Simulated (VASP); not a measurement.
# Cu2Sb (Cuprostibite): cell size against the level of theory, part 3 of 3

Which functional gives the lattice of Cu2Sb (Cuprostibite) as experiment finds it, and is a dearer one worth its cost? The start is a cell from a database of measured crystal structures.

VASP 6.6.1, plane waves and PAW; the level of theory is named at each step.

Still holding for the runs below: The k-mesh is coarse for a metal.

So far. Step 3 (Relaxation with LDA): It ends at 15.39 Å³/atom, -5.5 % from the start, with -0.08 GPa left. The conventional cell has a = 3.930 and c = 5.979 Å. Step 4 (Relaxation with PBE): It ends at 16.68 Å³/atom, +2.4 % from the start, with 0.00 GPa left. The conventional cell has a = 4.037 and c = 6.138 Å.

### Step 5. Relaxation with r2SCAN

This step: r2SCAN; plane waves and PAW (Cu, Sb) (VASP 6.6.1).

r2SCAN adds the kinetic-energy density, costs more than a GGA and is run with LASPH.

File INCAR:

```
SYSTEM = Cu2Sb
PREC = Accurate
ENCUT = 520
EDIFF = 1E-06
NELM = 100
ISMEAR = -1
SIGMA = 0.05
LREAL = .FALSE.
ALGO = Normal
METAGGA = R2SCAN
LASPH = .TRUE.
NBANDS = 33
LORBIT = 11
LWAVE = .FALSE.
LCHARG = .FALSE.
KPAR = 2
IBRION = 2
NSW = 60
ISIF = 3
EDIFFG = -0.01
```

File POSCAR:

```
Cu2Sb
1.0
    4.0006000000      0.0000000000      0.0000000000
    0.0000000000      4.0006000000      0.0000000000
    0.0000000000      0.0000000000      6.1043000000
Cu Sb
4 2
Direct
    0.0000000000      0.0000000000      0.0000000000
    0.5000000000      0.5000000000      0.0000000000
    0.5000000000      0.0000000000      0.2700000000
    0.0000000000      0.5000000000      0.7300000000
    0.5000000000      0.0000000000      0.7000000000
    0.0000000000      0.5000000000      0.3000000000
```

File KPOINTS:

```
Automatic mesh
0
Gamma
6 6 4
0 0 0
```

Potentials, in the order of the species: Cu and Sb (PBE family, release 64).

The run is started by

```console
$ mpirun -np 2 vasp_std
```

Log:

```text
[banner, memory and clock lines left out]
running    2 mpi-ranks, on    1 nodes
[...]
[... a notice as in an earlier step ...]

 LDA part: xc-table for (None), standard interpolation
 POSCAR, INCAR and KPOINTS ok, starting setup
[...]
entering main loop
       N       E                     dE             d eps       ncg     rms          rms(c)
DAV:   1     0.359585375681E+03    0.35959E+03   -0.24107E+04  1988   0.233E+03
DAV:   2    -0.672518267210E+02   -0.42684E+03   -0.41836E+03  1980   0.428E+02
DAV:   3    -0.104158013390E+03   -0.36906E+02   -0.35744E+02  2324   0.177E+02
DAV:   4    -0.105325679557E+03   -0.11677E+01   -0.11610E+01  3042   0.341E+01
[...]
DAV:  17    -0.945437648601E+02    0.44654E-05   -0.91252E-06  2819   0.102E-01    0.116E-02
DAV:  18    -0.945437675055E+02   -0.26454E-05   -0.10059E-05  2501   0.615E-02    0.565E-03
DAV:  19    -0.945437676192E+02   -0.11366E-06   -0.61257E-07  1100   0.125E-02
   1 F= -.94543768E+02 E0= -.94537271E+02  d E =-.945438E+02
[... from here on, the cycles between the ionic steps are left out ...]
   2 F= -.94549333E+02 E0= -.94543402E+02  d E =-.556543E-02
   3 F= -.94550254E+02 E0= -.94544145E+02  d E =-.648677E-02
   4 F= -.94550195E+02 E0= -.94544139E+02  d E =-.642726E-02
   5 F= -.94550242E+02 E0= -.94544164E+02  d E =-.647455E-02
   6 F= -.94553222E+02 E0= -.94547350E+02  d E =-.298012E-02
   7 F= -.94554405E+02 E0= -.94548671E+02  d E =-.416257E-02
   8 F= -.94553290E+02 E0= -.94547650E+02  d E =-.304813E-02
   9 F= -.94554546E+02 E0= -.94548864E+02  d E =-.430424E-02
  10 F= -.94554518E+02 E0= -.94548717E+02  d E =0.280221E-04
  11 F= -.94554732E+02 E0= -.94548994E+02  d E =-.185843E-03
  12 F= -.94554721E+02 E0= -.94548968E+02  d E =-.174846E-03
  13 F= -.94554729E+02 E0= -.94548983E+02  d E =-.182308E-03
  14 F= -.94554730E+02 E0= -.94548985E+02  d E =-.183596E-03
  15 F= -.94554731E+02 E0= -.94548989E+02  d E =-.184597E-03
  16 F= -.94554732E+02 E0= -.94548992E+02  d E =-.185356E-03
  17 F= -.94554835E+02 E0= -.94549089E+02  d E =-.102789E-03
  18 F= -.94554835E+02 E0= -.94549089E+02  d E =-.102822E-03
  19 F= -.94554848E+02 E0= -.94549116E+02  d E =-.131146E-04
 trial-energy change:   -0.000013  1 .order   -0.000001   -0.000039    0.000037
 step:   0.7658(harm=  0.5561)  dis= 0.00040  next Energy=   -94.554853 (dE=-0.181E-04)
 reached required accuracy - stopping structural energy minimisation
```

Elapsed: 24 min, on 2 MPI ranks of Intel Xeon Platinum 8488C (Sapphire Rapids), shared host; peak memory 0.5 GiB.

Parts of OUTCAR (step 5):

```text
  Total        0.0597502      0.0597502      0.0543700      0.0000000      0.0000000      0.0000000
  in kB        0.9856136      0.9856136      0.8968636      0.0000000      0.0000000      0.0000000
  external PRESSURE =       0.9560302 kB  Pullay stress =       0.0000000 kB

 POSITION                                       TOTAL-FORCE (eV/Angst)
 -----------------------------------------------------------------------------------
      0.00000      0.00000      0.00000        -0.000000      0.000000      0.000000
      2.00519      2.00519     -0.00000        -0.000000     -0.000000      0.000000
      2.00519      0.00000      1.61070        -0.000000     -0.000000     -0.009140
      0.00000      2.00519      4.42839         0.000000      0.000000      0.009140
      2.00519      0.00000      4.24625        -0.000000     -0.000000     -0.005438
      0.00000      2.00519      1.79284        -0.000000      0.000000      0.005438
 -----------------------------------------------------------------------------------
    total drift:                                0.000000      0.000000      0.000000

  FREE ENERGIE OF THE ION-ELECTRON SYSTEM (eV)
  ---------------------------------------------------
  free  energy   TOTEN  =       -94.5548476963 eV

  energy  without entropy=      -94.5433834930  energy(sigma->0) =      -94.54911559

[... 2 parts as in an earlier step ...]

[... 2 further parts left out ...]
[key lines of the parts left out:]
E-fermi :   8.5292
```

Relaxation path:

| step | energy less that of the first step (eV) | largest force (eV/Å) | pressure (GPa) | volume (Å³) |
| --- | --- | --- | --- | --- |
| 1 | 0.0000 | 0.2183 | -1.10 | 97.70 |
| 2 | -0.0056 | 0.0652 | 0.97 | 96.12 |
| 3 | -0.0065 | 0.0943 | 0.15 | 96.57 |
| 4 | -0.0064 | 0.0846 | 0.60 | 96.44 |
| 5 | -0.0065 | 0.0885 | 0.45 | 96.49 |
| 6 | -0.0095 | 0.0502 | 0.25 | 96.74 |
| 7 | -0.0106 | 0.0236 | 0.23 | 96.95 |
| 8 | -0.0095 | 0.1202 | -0.13 | 97.36 |
| 9 | -0.0108 | 0.0492 | 0.23 | 97.05 |
| 10 | -0.0108 | 0.0204 | -0.41 | 97.45 |
| 11 | -0.0110 | 0.0218 | 0.05 | 97.25 |
| 12 | -0.0110 | 0.0146 | -0.20 | 97.29 |
| 13 | -0.0110 | 0.0182 | -0.10 | 97.27 |
| 14 | -0.0110 | 0.0190 | -0.14 | 97.26 |
| 15 | -0.0110 | 0.0204 | -0.14 | 97.26 |
| 16 | -0.0110 | 0.0210 | -0.12 | 97.25 |
| 17 | -0.0111 | 0.0149 | -0.02 | 97.20 |
| 18 | -0.0111 | 0.0113 | -0.05 | 97.20 |
| 19 | -0.0111 | 0.0091 | 0.10 | 97.13 |

| conventional cell, symmetrised | before | after | change |
| --- | --- | --- | --- |
| a (Å) | 4.001 | 4.010 | +0.2 % |
| b (Å) | 4.001 | 4.010 | +0.2 % |
| c (Å) | 6.104 | 6.039 | -1.1 % |
| volume (Å³/atom) | 16.28 | 16.19 | -0.6 % |

The atoms that moved most (Å, as changes of fractional coordinates times the final cell):

| atom | dx | dy | dz | length |
| --- | --- | --- | --- | --- |
| Cu4 | 0.000 | 0.000 | 0.020 | 0.020 |
| Cu3 | 0.000 | 0.000 | -0.020 | 0.020 |
| Sb5 | 0.000 | 0.000 | 0.019 | 0.019 |
| Sb6 | 0.000 | 0.000 | -0.019 | 0.019 |

The relaxed structure:

```xyz
6
Lattice="4.0104 0.0000 0.0000 0.0000 4.0104 0.0000 0.0000 0.0000 6.0391" Properties=species:S:1:pos:R:3 pbc="T T T"
Cu    0.0000    0.0000    0.0000
Cu    2.0052    2.0052    0.0000
Cu    2.0052    0.0000    1.6107
Cu    0.0000    2.0052    4.4284
Sb    2.0052    0.0000    4.2462
Sb    0.0000    2.0052    1.7928
```

It ends at 16.19 Å³/atom, -0.6 % from the start, with 0.10 GPa left. The conventional cell has a = 4.010 and c = 6.039 Å.

### Step 6. Relaxation with PBEsol + D3(BJ)

This step: PBEsol with D3(BJ); plane waves and PAW (Cu, Sb) (VASP 6.6.1).

A dispersion term adds the long-range attraction that semilocal functionals lack. D3 with Becke-Johnson damping keeps a finite attraction at short range.

INCAR: that of step 5 with these lines changed.

```diff
@@ -9,5 +9,6 @@
 ALGO = Normal
-METAGGA = R2SCAN
+GGA = PS
+IVDW = 12
+NBANDS = 33
 LASPH = .TRUE.
-NBANDS = 33
 LORBIT = 11
```

POSCAR is that of step 5.

KPOINTS is that of step 5.

The run is started by

```console
$ mpirun -np 2 vasp_std
```

Log:

```text
[banner, memory and clock lines left out]
running    2 mpi-ranks, on    1 nodes
[...]
[... a notice as in an earlier step ...]

 LDA part: xc-table for (Slater+PW92), standard interpolation
 POSCAR, INCAR and KPOINTS ok, starting setup
[...]
entering main loop
       N       E                     dE             d eps       ncg     rms          rms(c)
[... 17 cycles as in an earlier step ...]
   1 F= -.29391527E+02 E0= -.29385057E+02  d E =-.293915E+02
[... from here on, the cycles between the ionic steps are left out ...]
   2 F= -.29493193E+02 E0= -.29487853E+02  d E =-.101667E+00
   3 F= -.29585558E+02 E0= -.29579815E+02  d E =-.194031E+00
   4 F= -.29585513E+02 E0= -.29579785E+02  d E =-.193986E+00
   5 F= -.29590873E+02 E0= -.29584959E+02  d E =-.535996E-02
   6 F= -.29592293E+02 E0= -.29586250E+02  d E =-.678061E-02
   7 F= -.29592698E+02 E0= -.29586672E+02  d E =-.718505E-02
   8 F= -.29594490E+02 E0= -.29588611E+02  d E =-.179233E-02
   9 F= -.29594545E+02 E0= -.29588705E+02  d E =-.184735E-02
  10 F= -.29595010E+02 E0= -.29589273E+02  d E =-.464772E-03
  11 F= -.29595075E+02 E0= -.29589313E+02  d E =-.530288E-03
  12 F= -.29595062E+02 E0= -.29589286E+02  d E =-.516391E-03
  13 F= -.29595074E+02 E0= -.29589306E+02  d E =-.528434E-03
  14 F= -.29595075E+02 E0= -.29589309E+02  d E =-.529948E-03
  15 F= -.29595127E+02 E0= -.29589352E+02  d E =-.521309E-04
  16 F= -.29595136E+02 E0= -.29589355E+02  d E =-.609572E-04
  17 F= -.29595151E+02 E0= -.29589368E+02  d E =-.148588E-04
  18 F= -.29595151E+02 E0= -.29589369E+02  d E =-.152784E-04
  19 F= -.29595153E+02 E0= -.29589370E+02  d E =-.165704E-04
  20 F= -.29595152E+02 E0= -.29589370E+02  d E =-.158913E-04
  21 F= -.29595152E+02 E0= -.29589370E+02  d E =-.160670E-04
[...]
reached required accuracy - stopping structural energy minimisation
```

The job ended after 9.2 min (2 MPI ranks; peak memory 0.52 GiB).

From OUTCAR (step 6):

```text
 Edisp (eV)   -3.32475

 Edisp (eV)   -3.32473

  Total       0.00565     0.00565     0.04564     0.00000     0.00000     0.00000
  in kB       0.10025     0.10025     0.80920     0.00000     0.00000     0.00000
  external pressure =        0.34 kB  Pullay stress =        0.00 kB

 POSITION                                       TOTAL-FORCE (eV/Angst)
 -----------------------------------------------------------------------------------
      3.88664      0.00000      0.00000        -0.000000     -0.000000      0.000000
      1.94332      1.94332      0.00000        -0.000000      0.000000      0.000000
      1.94332      0.00000      1.59511         0.000000     -0.000000     -0.005832
      3.88664      1.94332      4.38679        -0.000000      0.000000      0.005832
      1.94332      0.00000      4.15748        -0.000000      0.000000      0.005608
      3.88664      1.94332      1.82442        -0.000000     -0.000000     -0.005608
 -----------------------------------------------------------------------------------
    total drift:                                0.000000      0.000000      0.000000

  FREE ENERGIE OF THE ION-ELECTRON SYSTEM (eV)
  ---------------------------------------------------
  free  energy   TOTEN  =       -29.5951520840 eV

  energy  without entropy=      -29.5835873249  energy(sigma->0) =      -29.58936970

[... 2 parts as in an earlier step ...]

[... 2 further parts left out ...]
[key lines of the parts left out:]
E-fermi :   9.5440
```

It ends at 15.06 Å³/atom, -7.5 % from the start, with 0.03 GPa left. The conventional cell has a = 3.887 and c = 5.982 Å. Against plain PBEsol, the dispersion term moves a by -1.9 % and c by -1.1 %.

### Step 7. The cells as a table

This step: relaxed cells at several levels; plane waves and PAW (VASP 6.6.1).

Derived from the runs above.

Lengths are those of the conventional cell; cost is the wall time of each run, as given at its step, times its ranks, without the set-up around it. Results by level, by row:

| level | volume (Å³/atom) | change from the start (%) | a (Å) | c (Å) | cost (core minutes) |
| --- | --- | --- | --- | --- | --- |
| PBEsol | 15.82 | -2.8 | 3.962 | 6.049 | 7.64 |
| LDA | 15.39 | -5.5 | 3.93 | 5.979 | 9.3 |
| PBE | 16.68 | 2.4 | 4.037 | 6.138 | 12.9 |
| r2SCAN | 16.19 | -0.6 | 4.01 | 6.039 | 48.4 |
| PBEsol + D3(BJ) | 15.06 | -7.5 | 3.887 | 5.982 | 18.4 |

### Step 8. What came out

- volume, PBEsol: 15.82 Å³/atom
- volume, LDA: 15.39 Å³/atom
- volume, PBE: 16.68 Å³/atom
- volume, r2SCAN: 16.19 Å³/atom
- volume, PBEsol + D3(BJ): 15.06 Å³/atom

What this shows: For Cu2Sb (Cuprostibite) the levels give volumes between 15.06 Å³/atom (PBEsol + D3(BJ)) and 16.68 Å³/atom (PBE), a spread of 10.7 %, while the cost of the finished runs spans a factor of 6.3. Against the volume of the start, a cell from experiment, r2SCAN comes nearest (-0.6 %) and PBEsol + D3(BJ) lies farthest (-7.5 %); thermal expansion is in that cell alone. Within 2 % of it: r2SCAN. The costs hold the number of ionic steps as well as the price of the functional. Against the listed lengths the levels give a from -2.8 % to +0.9 % and c from -2.0 % to +0.6 %. Adding D3(BJ) to PBEsol changes the volume by -4.8 % (a by -1.9 % and c by -1.1 %). Within 0.02 Å all end in space group P4/nmm; the runs can't lower the symmetry of the start. The k-sampling is coarse for a metal, so the Fermi level, pressures and the shape of the cell carry errors. Each is a single relaxation on the plane waves of the start cell, so larger changes of volume carry a basis-set error that was not tested here. Zero-point and thermal expansion are not included.

[Lines on the potential files, build, host, timing and source positions are cut from VASP's logs without a mark.]

[Logs are printed without paths, hosts, clocks, repeated set-up lines and the standing remarks that a program may print on its own settings, such as how far it seeks lower states.]

[Hosts, paths, dates, database ids (printed as entryN), source tags and the programs' standing remarks are cut or masked in the printed files.]

[A measured line is paired with the nearest computed mode of its activity, which favours agreement.]

[In band tables of VASP the shares of atoms and orbitals are scaled to a sum of 1 inside the atoms' spheres.]
